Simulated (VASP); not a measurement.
# ZrZn (Pm-3m) in VASP: notebook

Runs on ZrZn. Level: r2SCAN. Tasks: single point.

All numbers are computed with VASP 6.6.1; they aren't measurements. Logs are shortened: lines on timing, memory, paths and dates and some standing lists are left out, and cuts for length are marked.

## Step 1: The cell of the first run

Symmetry: Pm-3m, No. 221, cubic system. Conventional cell: a = 3.336 Å, b = 3.336 Å, c = 3.336 Å, α = 90.00°, β = 90.00°, γ = 90.00°. Within 3.8 Å of Zr (site symmetry m-3m) lie 8 Zn at 2.89 Å and 6 Zr at 3.34 Å. Within 3.8 Å of Zn (site symmetry m-3m) lie 8 Zr at 2.89 Å and 6 Zn at 3.34 Å.

## Step 2: Single point, r2SCAN

POSCAR reads:

```
ZrZn
1.0
    3.3360000000      0.0000000000      0.0000000000
    0.0000000000      3.3360000000      0.0000000000
    0.0000000000      0.0000000000      3.3360000000
Zr Zn
1 1
Direct
    0.5000000000      0.5000000000      0.5000000000
    0.0000000000      0.0000000000      0.0000000000
```

INCAR.step1 reads:

```
PREC = Accurate
ENCUT = 550
ISMEAR = -1
SIGMA = 0.1
LREAL = False
LASPH = True
NELM = 120
NBANDS = 19
GGA = PE
ALGO = Normal
EDIFF = 1E-5
LWAVE = True
LCHARG = False
GGA_COMPAT = False
```

INCAR.step2 reads:

```
PREC = Accurate
ENCUT = 550
EDIFF = 1E-6
ISMEAR = -1
SIGMA = 0.1
LREAL = False
LASPH = True
NELM = 120
ALGO = Normal
ISIF = 2
LWAVE = False
LCHARG = True
METAGGA = R2SCAN
LMIXTAU = True
LELF = True
LVHAR = True
NBANDS = 19
ISTART = 1
GGA_COMPAT = False
```

KPOINTS reads:

```
regular mesh
0
Gamma
  3 3 3
```

Potentials or basis: VASP PAW PBE potentials, release 64 (Zr_sv, Zn).

Run with:

```
$ cat potpaw_PBE.64/Zr_sv/POTCAR potpaw_PBE.64/Zn/POTCAR > POTCAR
$ cp INCAR.step1 INCAR
$ mpirun -np 1 vasp_std > vasp.out
$ cp INCAR.step2 INCAR
$ mpirun -np 1 vasp_std > vasp.out
```

OUTCAR:

```text
PREC = Accurate
   ENCUT = 550
   EDIFF = 1E-6
   ISMEAR = -1
   LREAL = False
   LASPH = True
   NELM = 120
   ISIF = 2
   METAGGA = R2SCAN
   ISTART = 1

 ion  position               nearest neighbor table
   1  0.500  0.500  0.500-   2 2.89   2 2.89   2 2.89   2 2.89   2 2.89   2 2.89   2 2.89   2 2.89

   2  0.000  0.000  0.000-   1 2.89   1 2.89   1 2.89   1 2.89   1 2.89   1 2.89   1 2.89   1 2.89

  LATTYP: Found a simple cubic cell.
 ALAT       =     3.3360000000

  Lattice vectors:

 A1 = (   3.3360000000,   0.0000000000,   0.0000000000)
 A2 = (   0.0000000000,   3.3360000000,   0.0000000000)
 A3 = (   0.0000000000,   0.0000000000,   3.3360000000)

Analysis of symmetry for initial positions (statically):
=====================================================================
 Subroutine PRICEL returns:
 Original cell was already a primitive cell.

 Routine SETGRP: Setting up the symmetry group for a
 simple cubic supercell.

 Subroutine GETGRP returns: Found 48 space group operations
 (whereof 48 operations were pure point group operations)
 out of a pool of 48 trial point group operations.

The static configuration has the point symmetry O_h .

Analysis of symmetry for dynamics (positions and initial velocities):
=====================================================================
 Subroutine PRICEL returns:
 Original cell was already a primitive cell.

 Routine SETGRP: Setting up the symmetry group for a
 simple cubic supercell.

 Subroutine GETGRP returns: Found 48 space group operations
 (whereof 48 operations were pure point group operations)
 out of a pool of 48 trial point group operations.

The dynamic configuration has the point symmetry O_h .

 Subroutine INISYM returns: Found 48 space group operations
 (whereof 48 operations are pure point group operations),
 and found     1 'primitive' translations

----------------------------------------------------------------------------------------

                                     Primitive cell

  volume of cell :      37.1260

  direct lattice vectors                    reciprocal lattice vectors
     3.336000000  0.000000000  0.000000000     0.299760192  0.000000000  0.000000000
     0.000000000  3.336000000  0.000000000     0.000000000  0.299760192  0.000000000
     0.000000000  0.000000000  3.336000000     0.000000000  0.000000000  0.299760192

  length of vectors
     3.336000000  3.336000000  3.336000000     0.299760192  0.299760192  0.299760192

  position of ions in fractional coordinates (direct lattice)
     0.500000000  0.500000000  0.500000000
     0.000000000  0.000000000  0.000000000

  ion indices of the primitive-cell ions
   primitive index   ion index
                 1           1
                 2           2

----------------------------------------------------------------------------------------

 KPOINTS: regular mesh

Automatic generation of k-mesh.
 Grid dimensions read from file:
 generate k-points for:    3    3    3

 Generating k-lattice:

  Cartesian coordinates                     Fractional coordinates (reciprocal lattice)
     0.099920064  0.000000000  0.000000000     0.333333333  0.000000000  0.000000000
     0.000000000  0.099920064  0.000000000     0.000000000  0.333333333  0.000000000
     0.000000000  0.000000000  0.099920064     0.000000000  0.000000000  0.333333333

  Length of vectors
     0.099920064  0.099920064  0.099920064

  Shift w.r.t. Gamma in fractional coordinates (k-lattice)
     0.000000000  0.000000000  0.000000000

 Subroutine IBZKPT returns following result:
 ===========================================

 Found      4 irreducible k-points:

 Following reciprocal coordinates:
            Coordinates               Weight
  0.000000  0.000000  0.000000      1.000000
  0.333333  0.000000  0.000000      6.000000
  0.333333  0.333333  0.000000     12.000000
  0.333333  0.333333  0.333333      8.000000
   k-points           NKPTS =      4   k-points in BZ     NKDIM =      4   number of bands    NBANDS=     19
   number of dos      NEDOS =    301   number of ions     NIONS =      2
   total plane-waves  NPLWV =  21952
   dimension x,y,z NGX =    28 NGY =   28 NGZ =   28
   dimension x,y,z NGXF=    56 NGYF=   56 NGZF=   56
   ions per type =               1   1
   NGX,Y,Z   is equivalent  to a cutoff of  13.95, 13.95, 13.95 a.u.
   NGXF,Y,Z  is equivalent  to a cutoff of  27.91, 27.91, 27.91 a.u.
 SYSTEM =  unknown system
   PREC   = accura    normal or accurate (medium, high low for compatibility)
   ISTART =      1    job   : 0-new  1-cont  2-samecut
   ICHARG =      0    charge: 1-file 2-atom 10-const
   ISPIN  =      1    spin polarized calculation?
   LNONCOLLINEAR =      F non collinear calculations
   LSORBIT =      F    spin-orbit coupling
   LASPH  =      T    aspherical Exc in radial PAW
   ENCUT  =  550.0 eV  40.42 Ry    6.36 a.u.   6.38  6.38  6.38*2*pi/ulx,y,z
   NELM   =    120;   NELMIN=  2; NELMDL=  0     # of ELM steps
   EDIFF  = 0.1E-05   stopping-criterion for ELM
   LREAL  =      F    real-space projection
   EDIFFG = 0.1E-04   stopping-criterion for IOM
   NSW    =      0    number of steps for IOM
   IBRION =     -1    ionic relax: 0-MD 1-quasi-New 2-CG
   NFREE  =      0    steps in history (QN), initial steepest desc. (CG)
   ISIF   =      2    stress and relaxation
   ISYM   =      2    0-nonsym 1-usesym 2-fastsym
   POTIM  = 0.5000    time-step for ionic-motion
   TEBEG  =    0.0;   TEEND  =   0.0 temperature during run
   PSTRESS=    0.0 pullay stress
   NELECT =      24.0000    total number of electrons
   NUPDOWN=      -1.0000    fix difference up-down
   EMIN   =  10.00;   EMAX   =-10.00  energy-range for DOS
   EFERMI =   0.00;   METHOD = LEGACY
   ISMEAR =    -1;   SIGMA  =   0.10  broadening in eV -4-tet -1-fermi 0-gaus
   EFERMI_NEDOS =   21; number of points for ismear=-14 and -15
   IALGO  =     38    algorithm
   IMIX   =      4    mixing-type and parameters
     AMIX     =   0.40;   BMIX     =  1.00
     AMIX_MAG =   1.60;   BMIX_MAG =  1.00
  volume/ion in A,a.u.               =      18.56       125.27
  Fermi-wavevector in a.u.,A,eV,Ry     =   1.415530  2.674965 27.262352  2.003726
  Thomas-Fermi vector in A             =   2.536959
   LORBIT       =      0    0 simple, 1 ext, 2 COOP (PROOUT), +10 PAW based schemes
   METAGGA = R2SCAN    functional components
   LHFCALC =     F    Hartree Fock is set to
   AEXX    =    0.0000 exact exchange contribution
   IVDW    =     0    specifies the selected vdW correction
   LEPSILON=     F    determine dielectric tensor
   LRPA    =     F    only Hartree local field effects (RPA)
 non-spin polarized calculation
  energy-cutoff  :      550.00
  volume of cell :       37.13
 maximum number of plane-waves:      1095
 NGX is ok and might be reduce to    28
   NGX = 13   NGY = 13   NGZ = 13

 number of electron      23.9999991 magnetization

 Free energy of the ion-electron system (eV)
  ---------------------------------------------------
  ext. energy  EPLUGINS =         0.00000000
  ---------------------------------------------------
  free energy    TOTEN  =       -32.50075451 eV

  energy without entropy =      -32.49574822  energy(sigma->0) =      -32.49825136

 E-fermi :   6.7671     XC(G=0): -12.4630

 val. band max:        6.2174187133   @ k =   0.3333   0.3333   0.0000
 cond. band min:       7.3113938898   @ k =   0.3333   0.3333   0.0000
 fundamental gap:      1.0939751765
 Fermi energy:         6.7670565444

 k-point     1 :       0.0000    0.0000    0.0000
  band No.  band energies     occupation
      1     -44.0208      2.00000
      2     -21.1624      2.00000
      3     -21.1624      2.00000
      4     -21.1624      2.00000
      5      -1.5431      2.00000
      6      -0.7902      2.00000
[... 11 lines left out ...]
     18      12.5310      0.00000
     19      18.9388      0.00000

 k-point     2 :       0.3333    0.0000    0.0000
  band No.  band energies     occupation
      1     -43.9963      2.00000
      2     -21.4685      2.00000
      3     -21.1368      2.00000
      4     -21.1368      2.00000
      5      -0.6783      2.00000
      6      -0.5940      2.00000
[... 11 lines left out ...]
     18      16.5522      0.00000
     19      16.5522      0.00000

 k-point     3 :       0.3333    0.3333    0.0000
  band No.  band energies     occupation
      1     -43.9726      2.00000
      2     -21.4326      2.00000
      3     -21.4211      2.00000
      4     -21.1098      2.00000
      5      -0.6886      2.00000
      6      -0.6508      2.00000
[... 11 lines left out ...]
     18      16.3118      0.00000
     19      17.0864      0.00000

 k-point     4 :       0.3333    0.3333    0.3333
  band No.  band energies     occupation
      1     -43.9493      2.00000
      2     -21.3980      2.00000
      3     -21.3875      2.00000
      4     -21.3875      2.00000
      5      -0.6170      2.00000
      6      -0.5421      2.00000
[... 11 lines left out ...]
     18      14.5006      0.00000
     19      17.4255      0.00000

------------------------ aborting loop because EDIFF is reached ----------------------------------------

  FORCE on cell =-STRESS in cart. coord.  units (eV):
  Direction    XX          YY          ZZ          XY          YZ          ZX
  --------------------------------------------------------------------------------------
  -------------------------------------------------------------------------------------
  Total       -0.4111392     -0.4111392     -0.4111392      0.0000000      0.0000000     -0.0000000
  in kB      -17.7427665    -17.7427665    -17.7427665      0.0000000      0.0000000     -0.0000000
  external PRESSURE =     -17.7427665 kB  Pullay stress =       0.0000000 kB

 VOLUME and BASIS-vectors are now :
 -----------------------------------------------------------------------------
  energy-cutoff  :      550.00
  volume of cell :       37.13
      direct lattice vectors                 reciprocal lattice vectors
     3.336000000  0.000000000  0.000000000     0.299760192  0.000000000  0.000000000
     0.000000000  3.336000000  0.000000000     0.000000000  0.299760192  0.000000000
     0.000000000  0.000000000  3.336000000     0.000000000  0.000000000  0.299760192

 POSITION                                       TOTAL-FORCE (eV/Angst)
 -----------------------------------------------------------------------------------
      1.66800      1.66800      1.66800         0.000000      0.000000      0.000000
      0.00000      0.00000      0.00000         0.000000      0.000000      0.000000
 -----------------------------------------------------------------------------------
    total drift:                               -0.000000      0.000000      0.000000

  FREE ENERGIE OF THE ION-ELECTRON SYSTEM (eV)
  ---------------------------------------------------
  free  energy   TOTEN  =       -32.5007545056 eV

  energy  without entropy=      -32.4957482217  energy(sigma->0) =      -32.49825136
```

Run time: 21 s. Hardware: 1 thread of Intel Xeon Platinum 8259CL at 2.50GHz (Skylake/Cascade Lake), shared host; peak memory 0.16 GiB.

What came out:

| Item | Value |
| --- | --- |
| Free energy | -32.5008 eV |
| Pressure | -1.8 GPa |
| Band gap on the k mesh | 1.09 eV |

Levels at points of the mesh, in eV from the valence-band top:
```csv
k point,band 10,band 11,band 12,band 13,band 14,band 15
"(0.00, 0.00, 0.00)",-6.62,-0.46,-0.46,4.22,4.22,4.22
```

Caveat: the k points lie up to 0.63 Å⁻¹ apart; the PAW data sets were made with another functional, which shifts forces and pressure a little; an odd mesh through Γ misses points on the zone boundary, where band edges can lie.

## Step 3: Single point, r2SCAN

POSCAR is that of step 2.

INCAR.step1 reads:

```
  ALGO = Normal
  EDIFF = 1E-5
  ENCUT = 550
  GGA = PE
  GGA_COMPAT = False
  ISMEAR = -1
  LASPH = True
  LCHARG = False
  LREAL = False
  LWAVE = True
  NBANDS = 19
  NELM = 120
  PREC = Accurate
  SIGMA = 0.1
```

INCAR.step2 reads:

```
  ALGO = Normal
  EDIFF = 1E-6
  ENCUT = 550
  GGA_COMPAT = False
  ISIF = 2
  ISMEAR = -1
  ISTART = 1
  LASPH = True
  LCHARG = False
  LMIXTAU = True
  LREAL = False
  LWAVE = False
  METAGGA = R2SCAN
  NBANDS = 19
  NELM = 120
  PREC = Accurate
  SIGMA = 0.1
```

KPOINTS reads:

```
k-points
0
Gamma
  4 4 4
```

Potentials or basis: VASP PAW PBE potentials, release 64 (Zr_sv, Zn).

Run with:

```
$ cat potpaw_PBE.64/Zr_sv/POTCAR potpaw_PBE.64/Zn/POTCAR > POTCAR
$ cp INCAR.step1 INCAR
$ mpirun -np 1 vasp_std > vasp.out
$ cp INCAR.step2 INCAR
$ mpirun -np 1 vasp_std > vasp.out
```

Wall time 36 s (1 thread of Intel Xeon Platinum 8259CL at 2.50GHz (Skylake/Cascade Lake), shared host); peak memory 0.16 GiB.

It converged, with:

```
Free energy            : -32.2250 eV
Pressure               : -0.6 GPa
Band gap on the k mesh : zero (bands 12 and 13 overlap by 0.52 eV)
```

Levels at points of the mesh, in eV from the Fermi level:
```tsv
k point	band 9	band 10	band 11	band 12	band 13	band 14	band 15	band 16
(0.00, 0.00, 0.00)	-7.33	-7.33	-1.05	-1.05	3.68	3.68	3.68	5.67
(0.50, 0.00, 0.00)	-7.29	-4.61	-4.41	-0.71	0.80	0.80	3.76	5.25
(0.50, 0.50, 0.00)	-7.14	-4.59	-0.54	-0.54	-0.52	2.20	2.20	4.91
(0.50, 0.50, 0.50)	-7.13	-2.90	-2.90	-2.90	0.46	5.05	5.05	5.88
```

Caveat: the k points lie up to 0.47 Å⁻¹ apart, too coarse for converged energies and pressures of a metal; the PAW data sets were made with another functional, which shifts forces and pressure a little.

## Step 4: Single point, r2SCAN

POSCAR is that of step 3.

INCAR.step1 reads:

```
SYSTEM = ZrZn
PREC = Accurate
ENCUT = 550
ISMEAR = -1
SIGMA = 0.1
LREAL = .FALSE.
LASPH = .TRUE.
NELM = 120
NBANDS = 19
GGA = PE
ALGO = Normal
EDIFF = 1E-5
LWAVE = .TRUE.
LCHARG = .FALSE.
GGA_COMPAT = .FALSE.
```

INCAR.step2 reads:

```
SYSTEM = ZrZn
PREC = Accurate
ENCUT = 550
EDIFF = 1E-6
ISMEAR = -1
SIGMA = 0.1
LREAL = .FALSE.
LASPH = .TRUE.
NELM = 120
ALGO = Normal
ISIF = 2
LWAVE = .FALSE.
LCHARG = .FALSE.
METAGGA = R2SCAN
LMIXTAU = .TRUE.
NBANDS = 19
ISTART = 1
GGA_COMPAT = .FALSE.
```

KPOINTS reads:

```
regular mesh
0
G
  5 5 5
  0 0 0
```

Run with:

```
$ cat potpaw_PBE.64/Zr_sv/POTCAR potpaw_PBE.64/Zn/POTCAR > POTCAR
$ cp INCAR.step1 INCAR
$ mpirun -np 1 vasp_std > vasp.out
$ cp INCAR.step2 INCAR
$ mpirun -np 1 vasp_std > vasp.out
```

Wall time 35 s (1 thread of Intel Xeon Platinum 8259CL at 2.50GHz (Skylake/Cascade Lake), shared host); peak memory 0.16 GiB.

Results (log left out):

- Free energy: -32.3124 eV
- Pressure: -1.4 GPa
- Band gap on the k mesh: 0.75 eV (least direct gap 0.86 eV)

Levels at points of the mesh, in eV from the valence-band top:
```
           k point  band 10  band 11  band 12  band 13  band 14  band 15
(0.00, 0.00, 0.00)    -6.96    -0.67    -0.67     4.07     4.07     4.07
```

Caveat: the PAW data sets were made with another functional, which shifts forces and pressure a little; an odd mesh through Γ misses points on the zone boundary, where band edges can lie.

## Step 5: Single point, r2SCAN

POSCAR is that of step 4.

INCAR.step1 reads:

```
ALGO     = Normal         # electronic algorithm
EDIFF    = 1E-5           # SCF threshold, eV
ENCUT    = 550            # plane-wave cutoff, eV
GGA      = PE             # functional
GGA_COMPAT= F            
ISMEAR   = -1             # smearing method
LASPH    = T              # aspherical terms in the spheres
LCHARG   = F              # write CHGCAR
LREAL    = F              # projectors in reciprocal space
LWAVE    = T              # write WAVECAR
NBANDS   = 19             # bands
NELM     = 120            # most SCF steps
PREC     = Accurate       # precision mode
SIGMA    = 0.1            # smearing width, eV
```

INCAR.step2 reads:

```
ALGO     = Normal         # electronic algorithm
EDIFF    = 1E-6           # SCF threshold, eV
ENCUT    = 550            # plane-wave cutoff, eV
GGA_COMPAT= F            
ISIF     = 2              # what is computed and relaxed
ISMEAR   = -1             # smearing method
ISTART   = 1            
LASPH    = T              # aspherical terms in the spheres
LCHARG   = T              # write CHGCAR
LELF     = T              # ELF
LMIXTAU  = T            
LREAL    = F              # projectors in reciprocal space
LVHAR    = T            
LWAVE    = F              # write WAVECAR
METAGGA  = R2SCAN         # meta-GGA
NBANDS   = 19             # bands
NELM     = 120            # most SCF steps
PREC     = Accurate       # precision mode
SIGMA    = 0.1            # smearing width, eV
```

KPOINTS reads:

```
k-points
0
Gamma
  6 6 6
```

Run with:

```
$ cat potpaw_PBE.64/Zr_sv/POTCAR potpaw_PBE.64/Zn/POTCAR > POTCAR
$ cp INCAR.step1 INCAR
$ mpirun -np 1 vasp_std > vasp.out
$ cp INCAR.step2 INCAR
$ mpirun -np 1 vasp_std > vasp.out
```

Wall time 62 s (1 thread of Intel Xeon Platinum 8259CL at 2.50GHz (Skylake/Cascade Lake), shared host); peak memory 0.17 GiB.

It converged, with:

* Free energy: -32.3124 eV
* Pressure: -1.2 GPa
* Band gap on the k mesh: zero (bands 12 and 13 overlap by 0.30 eV)

Levels at points of the mesh, in eV from the Fermi level:
```tsv
k point	band 10	band 11	band 12	band 13	band 14	band 15
(0.00, 0.00, 0.00)	-7.22	-0.94	-0.94	3.78	3.78	3.78
(0.50, 0.00, 0.00)	-4.50	-4.30	-0.60	0.90	0.90	3.85
(0.50, 0.50, 0.00)	-4.49	-0.44	-0.44	-0.42	2.30	2.30
(0.50, 0.50, 0.50)	-2.80	-2.80	-2.80	0.57	5.15	5.15
```

Caveat: the PAW data sets were made with another functional, which shifts forces and pressure a little.

## Step 6: Overview

```csv
k mesh,gap on the mesh (eV),pressure (GPa)
3 × 3 × 3,1.09,-1.8
4 × 4 × 4,none,-0.6
5 × 5 × 5,0.75,-1.4
6 × 6 × 6,none,-1.2
```

Alike in all rows: task single point; level r2SCAN; potentials or basis VASP PAW PBE potentials, release 64 (Zr_sv, Zn); no spin polarisation; cell as given; cutoff (eV) 550; smearing fermi-dirac 0.1 eV.

Caveats: some runs use coarse meshes; the PAW data sets were made with another functional, which shifts forces and pressure a little; an odd mesh through Γ misses points on the zone boundary, where band edges can lie (at least some runs).

Total energies depend on the potentials used, so only differences within one code and one set of settings carry meaning.

The gap in the log of VASP goes by the Fermi energy; the results here count the filled bands.